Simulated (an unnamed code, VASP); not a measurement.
**Cross-check of GeS (Pnma) between VASP and the unnamed code**

One calculation is typed for both programs; each brings its own data sets. How far apart do they land? The cell is taken from a series of runs on this material, whose earlier steps may have relaxed, scaled, displaced or heated it; both programs get it as it stands.

Calculated with the unnamed code; plane waves, with VASP 6.6.1 beside it; PBE0.

**1. The starting structure**

It takes space group Pnma (No. 62, orthorhombic). The conventional cell has a = 10.793 Å, b = 3.665 Å, c = 4.460 Å, α = 90.00°, β = 90.00°, γ = 90.00°. Ge has 3 S at 2.46 Å nearest. Nearest to S lie 3 Ge at 2.46 Å. Farther neighbours and most contacts between anions are not listed.

As a file:

```cif
data_structure
_symmetry_space_group_name_H-M 'P 1'
_symmetry_Int_Tables_number 1
_cell_length_a 10.7930
_cell_length_b 13.0463
_cell_length_c 4.4597
_cell_angle_alpha 90.000
_cell_angle_beta 90.000
_cell_angle_gamma 34.179
_cell_volume 352.78
loop_
_atom_site_label
_atom_site_type_symbol
_atom_site_fract_x
_atom_site_fract_y
_atom_site_fract_z
_atom_site_occupancy
Ge1 Ge 0.24890 0.62500 0.36472 1
Ge2 Ge 0.74890 0.12500 0.36472 1
Ge3 Ge 0.25110 0.87500 0.63528 1
Ge4 Ge 0.75110 0.37500 0.63528 1
Ge5 Ge 0.25110 0.37500 0.86472 1
Ge6 Ge 0.75110 0.87500 0.86472 1
Ge7 Ge 0.24890 0.12500 0.13528 1
Ge8 Ge 0.74890 0.62500 0.13528 1
S9 S 0.02801 0.62500 0.50287 1
S10 S 0.52801 0.12500 0.50287 1
S11 S 0.47199 0.87500 0.49713 1
S12 S 0.97199 0.37500 0.49713 1
S13 S 0.47199 0.37500 0.00287 1
S14 S 0.97199 0.87500 0.00287 1
S15 S 0.02801 0.12500 0.99713 1
S16 S 0.52801 0.62500 0.99713 1
```

**2. The unnamed code: single point, PBE0**

The unnamed code runs on its default PAW (the set named soft_2) files.

With cell and atoms fixed, the geometry can't cause a difference; cores, projectors, grids and the points listed under the comparison can.

File input.yaml:

```yaml
crystal:
  lattice:
    - [10.79301403, 0.0, 0.0]
    - [10.79301403, 7.32919825, 0.0]
    - [0.0, 0.0, 4.45974435]
  atoms:
    - { symbol: Ge, position: [0.248897, 0.625, 0.364721] }
    - { symbol: Ge, position: [0.748897, 0.125, 0.364721] }
    - { symbol: Ge, position: [0.251103, 0.875, 0.635279] }
    - { symbol: Ge, position: [0.751103, 0.375, 0.635279] }
    - { symbol: Ge, position: [0.251103, 0.375, 0.864721] }
    - { symbol: Ge, position: [0.751103, 0.875, 0.864721] }
    - { symbol: Ge, position: [0.248897, 0.125, 0.135279] }
    - { symbol: Ge, position: [0.748897, 0.625, 0.135279] }
    - { symbol: S, position: [0.028012, 0.625, 0.50287] }
    - { symbol: S, position: [0.528012, 0.125, 0.50287] }
    - { symbol: S, position: [0.471988, 0.875, 0.49713] }
    - { symbol: S, position: [0.971988, 0.375, 0.49713] }
    - { symbol: S, position: [0.471988, 0.375, 0.00287] }
    - { symbol: S, position: [0.971988, 0.875, 0.00287] }
    - { symbol: S, position: [0.028012, 0.125, 0.99713] }
    - { symbol: S, position: [0.528012, 0.625, 0.99713] }
basis:
  ecutwfc: 420.0
  ecutrho_ratio: 4
  xc_grid: 2
  fft_grid_basis: typed
  precision: f64
kpoints:
  mp_grid: { grid: [2, 1, 3] }
  band_path: { path: [VBM, CBM], npoints: 1 }
hamiltonian:
  xc: pbe0
  pseudopotentials: { kind: paw }
scf:
  max_iter: 100
  occupations: { method: fixed }
output:
  forces: true
checkpoint:
  write: "../host.hyb.run"
  compress: false
  write_wavefunctions: true
  write_every: 100000
```

Run with:

```bash
$ dft run input.yaml --threads 32 --pin off --max-ram 131891MiB --backend cuda --events-out ev --progress --plain --runs-dir out
```

Numbers of over 12 decimals in the logs are rounded to 6 here.

What it wrote:

```text
Engine: dft, aarch64-unknown-linux-gnu
Pseudopotentials: kind: paw
Pseudopotential: Ge, paw, valence charge 14, recommended cutoff 420 eV (normal), Ge.paw
Pseudopotential: S, paw, valence charge 6, recommended cutoff 420 eV (normal), S.paw
Functional definition: PBE0
  parameter a = 0.25
  parameter kappa = 0.804
  parameter beta = 0.066725
  exchange = (1 - a)*pbe_x(kappa = kappa, mu = beta*pi^2/3) + a*exact_x
  correlation = pbe_c(beta = beta)
davidson cushion auto → on  (no smearing: the cushion is to keep the highest requested band from converging to the state above it; pin scf.eigensolver.cushion to override)
device memory: the entry about to start is reckoned to put 6.4 GiB on a device that reports 183.5 GiB free
GPU FFT provider: cuFFT
GPU libraries: cuBLAS 13.8.1, cuFFT 12.4.0, cuSOLVER 12.3.2
Crystal: 16 atoms, lattice volume = 352.784 Å³
Basis set: ecut = 420 eV, 6923 PW (Γ), exchange–correlation on 150×180×60 points (8 copies of the dense FFT grid, shifted against one another)
Bands: 96, of which v1, the nominal top of the filled ones, is band 80 counted from 1 (79 counted from 0)
Symmetry: 16 space group operations
Space group: Pnma (ITA 62), of the structure as read, at distance tolerance 7.1e-5 Å
k-points: 4 of 6
Non-local potential: Ge, projectors of the file, l = 0: 2, l = 1: 2, l = 2: 3, l = 3: 1
Non-local potential: S, projectors of the file, l = 0: 2, l = 1: 2, l = 2: 2
PAW form: soft (Blöchl's): semilocal exchange-correlation on the pseudo side does not see the compensation charge
PAW frozen core: Ge, regenerated for the run's functional, and the local potential with it (the file was generated under x = pbe(κ = 0.804, μ = 0.219515), c = pbe(β = 0.066725))
PAW frozen core: S, regenerated for the run's functional, and the local potential with it (the file was generated under x = pbe(κ = 0.804, μ = 0.219515), c = pbe(β = 0.066725))
PAW one-centre angular grid: Ge, 590 points (default); XC on 64 Gauss nodes
PAW one-centre angular grid: S, 110 points (default); XC on 64 Gauss nodes
Initial density: superposition of atomic densities (neutral atoms: chi_scale 0, normalization atom), corrected by the library's trained network
Initial wavefunctions: pseudopotential atomic-orbital guess
GPU buffer pool allocated for 202500 grid points (all kernels)
GPU transforms: local potential and band sums: pruned to the plane-wave sphere, on 75×90×30
Functional: x = pbe(κ = 0.804, μ = 0.219515), c = pbe(β = 0.066725), warm-up for x = 0.75 pbe(κ = 0.804, μ = 0.219515) + 0.25 exact, c = pbe(β = 0.066725)
SCF iter   1: F=—  HF=-41580.622886 eV  |Δ(HF+E_count)|=         —  Δρ=1.78e-3  dr2=1.98e-2  Hψ=1655
preconditioner: auto → none  [insulator: Δε(μ)=1.210 eV  Ē_g=18.066 eV  n_scr=78 (ndim 8)  ℏωp=25.0 eV  f_vac=0.000]
SCF iter   2: F=—  HF=-41580.622523 eV  |Δ(HF+E_count)|=   3.64e-4  Δρ=9.58e-4  dr2=5.32e-3  Hψ=1271
iter 3 solved again at ethr=2.04e-7 eV; its pass at ethr=3.33e-6 eV (dr2=3.26e-4 eV) is discarded
SCF iter   3: F=—  HF=-41580.621764 eV  |Δ(HF+E_count)|=   7.59e-4  Δρ=4.35e-4  dr2=3.28e-4  Hψ=1860
SCF iter   4: F=-41580.622406 eV  HF=-41580.622315 eV  |Δ(HF+E_count)|=   5.51e-4  Δρ=1.53e-4  dr2=4.05e-5  Hψ=1032
SCF 1 stopped early in 4 iterations: F = -41580.622406 eV  dr2 = 4.05e-5
  greatest PAW one-centre occupation: 0.998 electrons in one spin orbital (limit 2), on the Ge atom at site 7 (counted from 0), in its partial waves of l = 2
device memory: the entry about to start is reckoned to put 7.5 GiB (of the 7.7 GiB reckoned in all, the device holds 0.2 GiB already) on a device that reports 183.3 GiB free
GPU FFT provider: cuFFT
GPU libraries: cuBLAS 13.8.1, cuFFT 12.4.0, cuSOLVER 12.3.2
Initial density: handed on by an earlier stage of this run
Initial wavefunctions: those handed on with the density
GPU buffer pool allocated for 202500 grid points (all kernels)
GPU transforms: local potential and band sums: pruned to the plane-wave sphere, on 75×90×30
Functional: x = 0.75 pbe(κ = 0.804, μ = 0.219515) + 0.25 exact, c = pbe(β = 0.066725)
Exchange kernel: α = 0.2500, full range, Wigner–Seitz truncation, v(0) = 5670.8031 eV·Å³, q-mesh 2×1×3, nearest image of the exchange supercell L = 13.05 Å, pair-density grid 72×50×30, without the augmentation charges, whose exchange is taken in its separable form by FFT convolution over the k-point mesh (the finest that the files' search goes to), smooth part of the exact exchange by density-matrix convolution in up
Frozen-core exchange: fock
SCF iter   1: F=—  HF=-41592.287651 eV  |Δ(HF+E_count)|=         —  Δρ=8.50e-3  dr2=1.18e-1  Hψ=2250
preconditioner: auto → none  [insulator: Δε(μ)=2.520 eV  Ē_g=10.844 eV  n_scr=78 (ndim 8)  ℏωp=17.7 eV  f_vac=0.000]
SCF iter   2: F=—  HF=-41592.204650 eV  |Δ(HF+E_count)|=   8.30e-2  Δρ=2.51e-3  dr2=2.40e-2  Hψ=1611
SCF iter   3: F=—  HF=-41592.280750 eV  |Δ(HF+E_count)|=   7.61e-2  Δρ=1.97e-3  dr2=8.48e-3  Hψ=1617
SCF iter   4: F=—  HF=-41592.277965 eV  |Δ(HF+E_count)|=   2.79e-3  Δρ=5.39e-4  dr2=9.18e-4  Hψ=1388
SCF iter   5: F=—  HF=-41592.280436 eV  |Δ(HF+E_count)|=   2.47e-3  Δρ=3.09e-4  dr2=3.62e-4  Hψ=1046
SCF iter   6: F=-41592.280341 eV  HF=-41592.280343 eV  |Δ(HF+E_count)|=   9.26e-5  Δρ=4.57e-5  dr2=3.54e-5  Hψ=1009
SCF 2 stopped early in 6 iterations: F = -41592.280341 eV  dr2 = 3.54e-5
[...]
GPU FFT provider: cuFFT
GPU libraries: cuBLAS 13.8.1, cuFFT 12.4.0, cuSOLVER 12.3.2
GPU buffer pool allocated for 202500 grid points (all kernels)
GPU transforms: local potential and band sums: pruned to the plane-wave sphere, on 75×90×30
Exchange kernel: α = 0.2500, full range, Wigner–Seitz truncation, v(0) = 5670.8031 eV·Å³, q-mesh 2×1×3, nearest image of the exchange supercell L = 13.05 Å, pair-density grid 72×50×30, without the augmentation charges, whose exchange is taken in its separable form by FFT convolution over the k-point mesh (the finest that the files' search goes to), smooth part of the exact exchange by density-matrix convolution in up
Frozen-core exchange: fock
SCF iter   1: F=—  HF=-41592.280022 eV  |Δ(HF+E_count)|=         —  Δρ=2.47e-6  dr2=1.38e-8  Hψ=892
SCF iter   2: F=-41592.280022 eV  HF=-41592.280022 eV  |Δ(HF+E_count)|=   7.22e-9  Δρ=1.29e-6  dr2=4.13e-9  Hψ=1364
SCF 4 converged in 2 iterations: F = -41592.280022 eV  dr2 = 4.13e-9
  Residual-converged pass: ⟨swp⟩=2.0  Hψ=694  notcnv=0  max |occ|·‖R‖ = 1.6e-6 eV (tolerance 2.0e-6 eV)  dr2=4.13e-9  dr2_onsite=1.21e-9  max |Δocc| = 0.0e0
  greatest PAW one-centre occupation: 0.998 electrons in one spin orbital (limit 2), on the Ge atom at site 3 (counted from 0), in its partial waves of l = 2
hybrid outer 3: dexx = +7.967e-9 eV, tail = 1.07e-8 eV, Δε = 9.69e-5 eV (about 3.33e-5 eV left of the loop's levels), ΔF = 7.89e-5 eV/Å (tail 1.37e-4)
device memory: the entry about to start is reckoned to put 3.3 GiB on a device that reports 183.4 GiB free
NSCF: frozen V_eff on 64 k-points, pencils in batches of 32, up to order 424
device memory: the entry about to start is reckoned to put 3.3 GiB on a device that reports 183.4 GiB free
NSCF: frozen V_eff on 64 k-points, pencils in batches of 32, up to order 424
device memory: the entry about to start is reckoned to put 3.3 GiB on a device that reports 183.4 GiB free
NSCF: frozen V_eff on 64 k-points, pencils in batches of 32, up to order 424
device memory: the entry about to start is reckoned to put 3.3 GiB on a device that reports 183.4 GiB free
NSCF: frozen V_eff on 64 k-points, pencils in batches of 32, up to order 424
device memory: the entry about to start is reckoned to put 2.5 GiB on a device that reports 183.4 GiB free
NSCF: frozen V_eff on 53 k-points
device memory: the entry about to start is reckoned to put 1.8 GiB on a device that reports 183.4 GiB free
NSCF: frozen V_eff on 9 k-points
device memory: the entry about to start is reckoned to put 2.5 GiB on a device that reports 183.4 GiB free
NSCF: frozen V_eff on 52 k-points
device memory: the entry about to start is reckoned to put 2.1 GiB on a device that reports 183.4 GiB free
NSCF: frozen V_eff on 27 k-points
device memory: the entry about to start is reckoned to put 1.9 GiB on a device that reports 183.4 GiB free
NSCF: frozen V_eff on 16 k-points
device memory: the entry about to start is reckoned to put 1.7 GiB on a device that reports 183.4 GiB free
NSCF: frozen V_eff on 3 k-points
device memory: the entry about to start is reckoned to put 1.9 GiB on a device that reports 183.4 GiB free
NSCF: frozen V_eff on 11 k-points
device memory: the entry about to start is reckoned to put 1.7 GiB on a device that reports 183.4 GiB free
NSCF: frozen V_eff on 3 k-points
device memory: the entry about to start is reckoned to put 1.9 GiB on a device that reports 183.4 GiB free
NSCF: frozen V_eff on 11 k-points
device memory: the entry about to start is reckoned to put 1.7 GiB on a device that reports 183.4 GiB free
NSCF: frozen V_eff on 3 k-points
device memory: the entry about to start is reckoned to put 1.7 GiB on a device that reports 183.4 GiB free
NSCF: frozen V_eff on 2 k-points
hybrid SCF converged: 3 outer / 14 inner (+4 warm-up), last move |dexx| = 7.97e-9 eV, tail = 1.07e-8 eV
Stability not checked: this state was not tested for a lower state beside it, because the functional holds exact exchange (a hybrid, or Hartree-Fock), whose exchange loop this test does not read (fock_operator; see scf.lower_state_search)
Free energy (F): -41592.280022 eV
Frozen-core exchange: fock
Harris-Foulkes:  -41592.280022 eV  (|F-HF|=2.37e-9)
Internal energy: -41592.280022 eV  (E = F + TS)
E sigma→0 (E₀):  -41592.280022 eV
Fermi energy:    5.943070 eV
--- Per-component energies (eV) ---
  E_band       = -1759.896199
  E_kinetic    = 1711.772479
  E_local      = -21138.366419  (includes V_loc(G=0)·N_el)
  E_nonlocal   = 3548.269566
  E_hartree    = 9119.636764
  E_xc         = -1058.167184
  E_vxc        = -932.273947  (∫ρ·V_xc dr)
  E_exx        = -588.848475  (= α·E_x^exact, valence–valence)
  E_paw        = -20661.378520  (= ΣΔE_a)
  E_vpaw       = -2010.875841  (= ΣTr[D̂ρ^β])
  E_aug_tail   = 0.002491  (compensation charges beyond the density's cutoff)
  E_ewald      = -12521.274859
  E_core_change = -3.925866  (= ΣΔE_core)
  E_smearing   = -0.000000  (= −TS)
  E_closure    = -0.000000  (closes the sum)
  Σ components = -41592.280022   (vs F -41592.280022, Δ=0.00e0)
--- Forces (eV/Å), atoms counted from 1 ---
  atom   1  Ge    -0.21923116     0.00000000    -0.21270607
  atom   2  Ge    -0.21923116     0.00000000    -0.21270607
  atom   3  Ge     0.21923116     0.00000000     0.21270607
  atom   4  Ge     0.21923116     0.00000000     0.21270607
  atom   5  Ge     0.21923116     0.00000000    -0.21270607
  atom   6  Ge     0.21923116     0.00000000    -0.21270607
  [... 10 more lines of this table ...]
  max |Σ_I F_I| component: 2.78e-17 eV/Å
--- Band table (eV) ---
  k-point 0: bands = ["-21.6996", "-21.6976", "-21.6974", "-21.6974", "-21.6971", "-21.6971", "-21.6928", "-21.6912", "-21.6910", "-21.6902", "-21.6887", "-21.6879", "-21.6838", "-21.6838", "-21.6834"
  k-point 1: bands = ["-21.6984", "-21.6984", "-21.6978", "-21.6977", "-21.6977", "-21.6960", "-21.6944", "-21.6928", "-21.6911", "-21.6900", "-21.6898", "-21.6887", "-21.6841", "-21.6841", "-21.6835"
  k-point 2: bands = ["-21.6957", "-21.6957", "-21.6957", "-21.6957", "-21.6939", "-21.6939", "-21.6939", "-21.6939", "-21.6888", "-21.6888", "-21.6888", "-21.6888", "-21.6869", "-21.6869", "-21.6869"
  k-point 3: bands = ["-21.6957", "-21.6957", "-21.6957", "-21.6957", "-21.6943", "-21.6943", "-21.6943", "-21.6943", "-21.6892", "-21.6892", "-21.6892", "-21.6892", "-21.6875", "-21.6875", "-21.6875"
  guard bands above this table: 9 of the run's 96 bands. The solve was not asked for them (output.publish_guard_bands: true or output.eigenvalues: true publishes all)
```

Elapsed: 4.5 min, on 1 × NVIDIA GB200 with 32 threads of Arm Neoverse V2, shared host.

(Part 1 of 2 ends here.)

[Lines on the potential files, build, host, timing and source positions are cut from VASP's logs without a mark.]

[Logs are printed without paths, hosts, clocks, repeated set-up lines and the standing remarks that a program may print on its own settings, such as how far it seeks lower states.]

[Hosts, paths, dates, database ids (printed as entryN), source tags and the programs' standing remarks are cut or masked in the printed files.]

[VASP runs that did not converge can be left out without a line of their own.]
